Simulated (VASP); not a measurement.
# Ca2H6Os (Fm-3m) in VASP: single point with PBEsol

Aim: the single point of Ca2H6Os with PBEsol.

All numbers are computed with VASP 6.6.1; they aren't measurements. Logs are shortened: lines on timing, memory, paths and dates and some standing lists are left out, and cuts for length are marked.

## (1) The cell of the first run

The structure is cubic, space group Fm-3m (No. 225). Conventional cell: a = 7.230 Å, b = 7.230 Å, c = 7.230 Å, α = 90.00°, β = 90.00°, γ = 90.00°. Within 3.4 Å of Ca (site symmetry -43m) lie 12 H at 2.56 Å and 4 Os at 3.13 Å. H (site symmetry 4mm) has 1 Os at 1.71 Å within 2.3 Å. Os (site symmetry m-3m) has 6 H at 1.71 Å within 2.3 Å.

## (2) Single point, PBEsol

Input file INCAR:

```
SYSTEM = Ca2H6Os
ALGO = Normal ; EDIFF = 1E-6
ENCUT = 600 ; GGA = PS
GGA_COMPAT = .False. ; ISIF = 2
ISMEAR = 1 ; LASPH = .True.
LCHARG = .False. ; LREAL = .False.
LWAVE = .False. ; NBANDS = 27
NELM = 120 ; PREC = Accurate
SIGMA = 0.1
```

Input file KPOINTS:

```
k-points
0
Gamma
  6 6 6
  0 0 0
```

Input file POSCAR:

```
Ca2H6Os
1.0
    0.0000000000      3.6148213000      3.6148213000
    3.6148213000      0.0000000000      3.6148213000
    3.6148213000      3.6148213000      0.0000000000
Ca H Os
2 6 1
Direct
    0.2500000000      0.2500000000      0.2500000000
    0.7500000000      0.7500000000      0.7500000000
    0.7628197596      0.2371802404      0.2371802404
    0.2371802404      0.7628197596      0.7628197596
    0.2371802404      0.7628197596      0.2371802404
    0.7628197596      0.2371802404      0.7628197596
    0.2371802404      0.2371802404      0.7628197596
    0.7628197596      0.7628197596      0.2371802404
    0.0000000000      0.0000000000      0.0000000000
```

Potentials or basis: VASP PAW PBE potentials, release 64 (Ca_sv, H, Os).

Started as:

```console
$ cat potpaw_PBE.64/Ca_sv/POTCAR potpaw_PBE.64/H/POTCAR potpaw_PBE.64/Os/POTCAR > POTCAR
$ mpirun -np 1 vasp_std > vasp.out
```

OUTCAR:

```text
SYSTEM = Ca2H6Os
   EDIFF = 1E-6
   ENCUT = 600
   GGA = PS
   ISIF = 2
   ISMEAR = 1
   LASPH = .True.
   LREAL = .False.
   NELM = 120
   PREC = Accurate

 ion  position               nearest neighbor table
   1  0.250  0.250  0.250-   9 3.13   9 3.13   9 3.13   9 3.13
   2  0.750  0.750  0.750-   9 3.13   9 3.13   9 3.13   9 3.13
   3  0.763  0.237  0.237-   9 1.71
   4  0.237  0.763  0.763-   9 1.71
   5  0.237  0.763  0.237-   9 1.71
   6  0.763  0.237  0.763-   9 1.71
   7  0.237  0.237  0.763-   9 1.71
   8  0.763  0.763  0.237-   9 1.71
   9  0.000  0.000  0.000-   3 1.71   4 1.71   5 1.71   6 1.71   7 1.71   8 1.71   1 3.13   2 3.13
                             2 3.13   2 3.13   2 3.13   1 3.13   1 3.13   1 3.13

  LATTYP: Found a face centered cubic cell.
 ALAT       =     7.2296426000

  Lattice vectors:

 A1 = (   0.0000000000,   3.6148213000,   3.6148213000)
 A2 = (   3.6148213000,   0.0000000000,   3.6148213000)
 A3 = (   3.6148213000,   3.6148213000,   0.0000000000)

Analysis of symmetry for initial positions (statically):
=====================================================================
 Subroutine PRICEL returns:
 Original cell was already a primitive cell.

 Routine SETGRP: Setting up the symmetry group for a
 face centered cubic supercell.

 Subroutine GETGRP returns: Found 48 space group operations
 (whereof 48 operations were pure point group operations)
 out of a pool of 48 trial point group operations.

The static configuration has the point symmetry O_h .

Analysis of symmetry for dynamics (positions and initial velocities):
=====================================================================
 Subroutine PRICEL returns:
 Original cell was already a primitive cell.

 Routine SETGRP: Setting up the symmetry group for a
 face centered cubic supercell.

 Subroutine GETGRP returns: Found 48 space group operations
 (whereof 48 operations were pure point group operations)
 out of a pool of 48 trial point group operations.

The dynamic configuration has the point symmetry O_h .

 Subroutine INISYM returns: Found 48 space group operations
 (whereof 48 operations are pure point group operations),
 and found     1 'primitive' translations

----------------------------------------------------------------------------------------

                                     Primitive cell

  volume of cell :      94.4693

  direct lattice vectors                    reciprocal lattice vectors
     0.000000000  3.614821300  3.614821300    -0.138319424  0.138319424  0.138319424
     3.614821300  0.000000000  3.614821300     0.138319424 -0.138319424  0.138319424
     3.614821300  3.614821300  0.000000000     0.138319424  0.138319424 -0.138319424

  length of vectors
     5.112129308  5.112129308  5.112129308     0.239576270  0.239576270  0.239576270

  position of ions in fractional coordinates (direct lattice)
     0.250000000  0.250000000  0.250000000
     0.750000000  0.750000000  0.750000000
     0.762819760  0.237180240  0.237180240
     0.237180240  0.762819760  0.762819760
     0.237180240  0.762819760  0.237180240
     0.762819760  0.237180240  0.762819760
     0.237180240  0.237180240  0.762819760
     0.762819760  0.762819760  0.237180240
     0.000000000  0.000000000  0.000000000

  ion indices of the primitive-cell ions
   primitive index   ion index
                 1           1
                 2           2
                 3           3
                 4           4
                 5           5
                 6           6
                 7           7
                 8           8
                 9           9

----------------------------------------------------------------------------------------

 KPOINTS: k-points

Automatic generation of k-mesh.
 Grid dimensions read from file:
 generate k-points for:    6    6    6

 Generating k-lattice:

  Cartesian coordinates                     Fractional coordinates (reciprocal lattice)
    -0.023053237  0.023053237  0.023053237     0.166666667  0.000000000  0.000000000
     0.023053237 -0.023053237  0.023053237     0.000000000  0.166666667  0.000000000
     0.023053237  0.023053237 -0.023053237     0.000000000  0.000000000  0.166666667

  Length of vectors
     0.039929378  0.039929378  0.039929378

  Shift w.r.t. Gamma in fractional coordinates (k-lattice)
     0.000000000  0.000000000  0.000000000

 Subroutine IBZKPT returns following result:
 ===========================================

 Found     16 irreducible k-points:

 Following reciprocal coordinates:
            Coordinates               Weight
  0.000000  0.000000  0.000000      1.000000
  0.166667  0.000000  0.000000      8.000000
  0.333333  0.000000  0.000000      8.000000
  0.500000  0.000000  0.000000      4.000000
  0.166667  0.166667  0.000000      6.000000
  0.333333  0.166667  0.000000     24.000000
[... 8 lines left out ...]
 -0.333333  0.333333  0.166667     24.000000
 -0.333333  0.500000  0.166667     12.000000
   k-points           NKPTS =     16   k-points in BZ     NKDIM =     16   number of bands    NBANDS=     27
   number of dos      NEDOS =    301   number of ions     NIONS =      9
   total plane-waves  NPLWV =  74088
   dimension x,y,z NGX =    42 NGY =   42 NGZ =   42
   dimension x,y,z NGXF=    84 NGYF=   84 NGZF=   84
   ions per type =               2   6   1
   NGX,Y,Z   is equivalent  to a cutoff of  13.66, 13.66, 13.66 a.u.
   NGXF,Y,Z  is equivalent  to a cutoff of  27.32, 27.32, 27.32 a.u.
 SYSTEM =  Ca2H6Os
   PREC   = accura    normal or accurate (medium, high low for compatibility)
   ISTART =      0    job   : 0-new  1-cont  2-samecut
   ICHARG =      2    charge: 1-file 2-atom 10-const
   ISPIN  =      1    spin polarized calculation?
   LNONCOLLINEAR =      F non collinear calculations
   LSORBIT =      F    spin-orbit coupling
   LASPH  =      T    aspherical Exc in radial PAW
   ENCUT  =  600.0 eV  44.10 Ry    6.64 a.u.  10.21 10.21 10.21*2*pi/ulx,y,z
   NELM   =    120;   NELMIN=  2; NELMDL= -5     # of ELM steps
   EDIFF  = 0.1E-05   stopping-criterion for ELM
   LREAL  =      F    real-space projection
   EDIFFG = 0.1E-04   stopping-criterion for IOM
   NSW    =      0    number of steps for IOM
   IBRION =     -1    ionic relax: 0-MD 1-quasi-New 2-CG
   NFREE  =      0    steps in history (QN), initial steepest desc. (CG)
   ISIF   =      2    stress and relaxation
   ISYM   =      2    0-nonsym 1-usesym 2-fastsym
   POTIM  = 0.5000    time-step for ionic-motion
   TEBEG  =    0.0;   TEEND  =   0.0 temperature during run
   PSTRESS=    0.0 pullay stress
   NELECT =      34.0000    total number of electrons
   NUPDOWN=      -1.0000    fix difference up-down
   EMIN   =  10.00;   EMAX   =-10.00  energy-range for DOS
   EFERMI =   0.00;   METHOD = LEGACY
   ISMEAR =     1;   SIGMA  =   0.10  broadening in eV -4-tet -1-fermi 0-gaus
   EFERMI_NEDOS =   21; number of points for ismear=-14 and -15
   IALGO  =     38    algorithm
   IMIX   =      4    mixing-type and parameters
     AMIX     =   0.40;   BMIX     =  1.00
     AMIX_MAG =   1.60;   BMIX_MAG =  1.00
  volume/ion in A,a.u.               =      10.50        70.83
  Fermi-wavevector in a.u.,A,eV,Ry     =   1.164495  2.200577 18.450162  1.356049
  Thomas-Fermi vector in A             =   2.301032
   LORBIT       =      0    0 simple, 1 ext, 2 COOP (PROOUT), +10 PAW based schemes
   GGA     = PS    functional components
   LHFCALC =     F    Hartree Fock is set to
   AEXX    =    0.0000 exact exchange contribution
   IVDW    =     0    specifies the selected vdW correction
   LEPSILON=     F    determine dielectric tensor
   LRPA    =     F    only Hartree local field effects (RPA)
 non-spin polarized calculation
 Methfessel and Paxton  Order N= 1 SIGMA  =   0.10
  energy-cutoff  :      600.00
  volume of cell :       94.47
 maximum number of plane-waves:      3173
 NGX is ok and might be reduce to    42
   NGX = 21   NGY = 21   NGZ = 21

 number of electron      34.0000002 magnetization

 Free energy of the ion-electron system (eV)
  ---------------------------------------------------
  ext. energy  EPLUGINS =         0.00000000
  ---------------------------------------------------
  free energy    TOTEN  =       -41.95363337 eV

  energy without entropy =      -41.96463862  energy(sigma->0) =      -41.95730179

 E-fermi :   1.5719     XC(G=0):  -9.8890

 val. band max:        1.5378497591   @ k =  -0.3333   0.5000   0.1667
 cond. band min:       4.1415502336   @ k =   0.5000   0.5000   0.0000
 fundamental gap:      2.6037004745
 Fermi energy:         1.5719400469

 k-point     1 :       0.0000    0.0000    0.0000
  band No.  band energies     occupation
      1     -37.4325      2.00000
      2     -37.3893      2.00000
      3     -18.6066      2.00000
      4     -18.6066      2.00000
      5     -18.6066      2.00000
      6     -18.4621      2.00000
[... 19 lines left out ...]
     26       9.5412      0.00000
     27       9.5415      0.00000

 k-point     2 :       0.1667    0.0000    0.0000
  band No.  band energies     occupation
      1     -37.4294      2.00000
      2     -37.3921      2.00000
      3     -18.5995      2.00000
      4     -18.5977      2.00000
      5     -18.5977      2.00000
      6     -18.4786      2.00000
[... 19 lines left out ...]
     26       8.4528      0.00000
     27       9.1867      0.00000

 k-point     3 :       0.3333    0.0000    0.0000
  band No.  band energies     occupation
      1     -37.4212      2.00000
      2     -37.3997      2.00000
      3     -18.5809      2.00000
      4     -18.5729      2.00000
      5     -18.5729      2.00000
      6     -18.5157      2.00000
[... 19 lines left out ...]
     26       8.8689      0.00000
     27       8.8703      0.00000

 k-point     4 :       0.5000    0.0000    0.0000
  band No.  band energies     occupation
      1     -37.4105      2.00000
      2     -37.4101      2.00000
      3     -18.5582      2.00000
      4     -18.5476      2.00000
      5     -18.5396      2.00000
      6     -18.5396      2.00000
[... 19 lines left out ...]
     26       8.7361      0.00000
     27       8.7361      0.00000

 k-point     5 :       0.1667    0.1667    0.0000
  band No.  band energies     occupation
      1     -37.4287      2.00000
      2     -37.3927      2.00000
      3     -18.6130      2.00000
      4     -18.6130      2.00000
      5     -18.5627      2.00000
      6     -18.5171      2.00000
[... 19 lines left out ...]
     26       8.6848      0.00000
     27       8.6848      0.00000

 k-point     6 :       0.3333    0.1667    0.0000
  band No.  band energies     occupation
      1     -37.4228      2.00000
      2     -37.3981      2.00000
      3     -18.6110      2.00000
      4     -18.6085      2.00000
      5     -18.5676      2.00000
      6     -18.5213      2.00000
[... 204 lines left out ...]
      1     -37.4170      2.00000
      2     -37.4031      2.00000
      3     -18.6777      2.00000
      4     -18.6319      2.00000
      5     -18.6319      2.00000
      6     -18.4475      2.00000
[... 19 lines left out ...]
     26       8.9665      0.00000
     27       8.9741      0.00000

 k-point    14 :       0.5000    0.3333    0.1667
  band No.  band energies     occupation
      1     -37.4173      2.00000
      2     -37.4032      2.00000
      3     -18.6364      2.00000
      4     -18.6150      2.00000
      5     -18.5806      2.00000
      6     -18.4997      2.00000
[... 19 lines left out ...]
     26       8.3948      0.00000
     27       8.9302      0.00000

 k-point    15 :      -0.3333    0.3333    0.1667
  band No.  band energies     occupation
      1     -37.4102      2.00000
      2     -37.4101      2.00000
      3     -18.6446      2.00000
      4     -18.6346      2.00000
      5     -18.5417      2.00000
      6     -18.5404      2.00000
[... 19 lines left out ...]
     26       8.5194      0.00000
     27       8.7662      0.00000

 k-point    16 :      -0.3333    0.5000    0.1667
  band No.  band energies     occupation
      1     -37.4135      2.00000
      2     -37.4066      2.00000
      3     -18.6674      2.00000
      4     -18.6423      2.00000
      5     -18.5865      2.00000
      6     -18.4943      2.00000
[... 19 lines left out ...]
     26       8.6131      0.00000
     27       8.7795      0.00000

------------------------ aborting loop because EDIFF is reached ----------------------------------------

  FORCE on cell =-STRESS in cart. coord.  units (eV):
  Direction    XX          YY          ZZ          XY          YZ          ZX
  --------------------------------------------------------------------------------------
  -------------------------------------------------------------------------------------
  Total       -0.6861513     -0.6861513     -0.6861513      0.0000000      0.0000000     -0.0000000
  in kB      -11.6369714    -11.6369714    -11.6369714      0.0000000      0.0000000     -0.0000000
  external PRESSURE =     -11.6369714 kB  Pullay stress =       0.0000000 kB

 VOLUME and BASIS-vectors are now :
 -----------------------------------------------------------------------------
  energy-cutoff  :      600.00
  volume of cell :       94.47
      direct lattice vectors                 reciprocal lattice vectors
     0.000000000  3.614821300  3.614821300    -0.138319424  0.138319424  0.138319424
     3.614821300  0.000000000  3.614821300     0.138319424 -0.138319424  0.138319424
     3.614821300  3.614821300  0.000000000     0.138319424  0.138319424 -0.138319424

 POSITION                                       TOTAL-FORCE (eV/Angst)
 -----------------------------------------------------------------------------------
      1.80741      1.80741      1.80741        -0.000000     -0.000000      0.000000
      5.42223      5.42223      5.42223        -0.000000     -0.000000      0.000000
      1.71473      3.61482      3.61482         0.108878     -0.000000      0.000000
      5.51491      3.61482      3.61482        -0.108878     -0.000000      0.000000
      3.61482      1.71473      3.61482        -0.000000      0.108878      0.000000
      3.61482      5.51491      3.61482        -0.000000     -0.108878      0.000000
      3.61482      3.61482      1.71473        -0.000000     -0.000000      0.108878
      3.61482      3.61482      5.51491        -0.000000     -0.000000     -0.108878
      0.00000      0.00000      0.00000        -0.000000     -0.000000      0.000000
 -----------------------------------------------------------------------------------
    total drift:                               -0.000000     -0.000000      0.000000

  FREE ENERGIE OF THE ION-ELECTRON SYSTEM (eV)
  ---------------------------------------------------
  free  energy   TOTEN  =       -41.9536333740 eV

  energy  without entropy=      -41.9646386205  energy(sigma->0) =      -41.95730179
```

Run time: 71 s. Hardware: 1 thread of Intel Xeon 8481C, shared host; peak memory 0.28 GiB.

What came out:

```yaml
Free_energy: -41.9536 eV
Pressure: -1.2 GPa
Largest_force: 0.109 eV/Å
Band_gap_on_the_k_mesh: 2.60 eV (least direct gap 2.61 eV)
```

Forces on the atoms (eV/Å):
```
Ca   0.000  0.000  0.000
Ca   0.000  0.000  0.000
H    0.109  0.000  0.000
H   -0.109  0.000  0.000
H    0.000  0.109  0.000
H    0.000 -0.109  0.000
H    0.000  0.000  0.109
H    0.000  0.000 -0.109
Os   0.000  0.000  0.000
```

Levels at points of the mesh, in eV from the valence-band top:
| k point | band 14 | band 15 | band 16 | band 17 | band 18 | band 19 | band 20 | band 21 |
| --- | --- | --- | --- | --- | --- | --- | --- | --- |
| (0.00, 0.00, 0.00) | -2.09 | -0.17 | -0.17 | -0.17 | 4.38 | 4.38 | 4.80 | 6.61 |
| (0.50, 0.00, 0.00) | -1.34 | -0.38 | -0.14 | -0.14 | 4.06 | 4.33 | 4.33 | 4.77 |
| (0.50, 0.50, 0.00) | -1.79 | -0.81 | -0.01 | -0.01 | 2.60 | 3.57 | 4.73 | 4.76 |

Caveat: the PAW data sets were made with another functional, which shifts forces and pressure a little; spin-orbit coupling is left out, which moves the levels of the heavy elements.
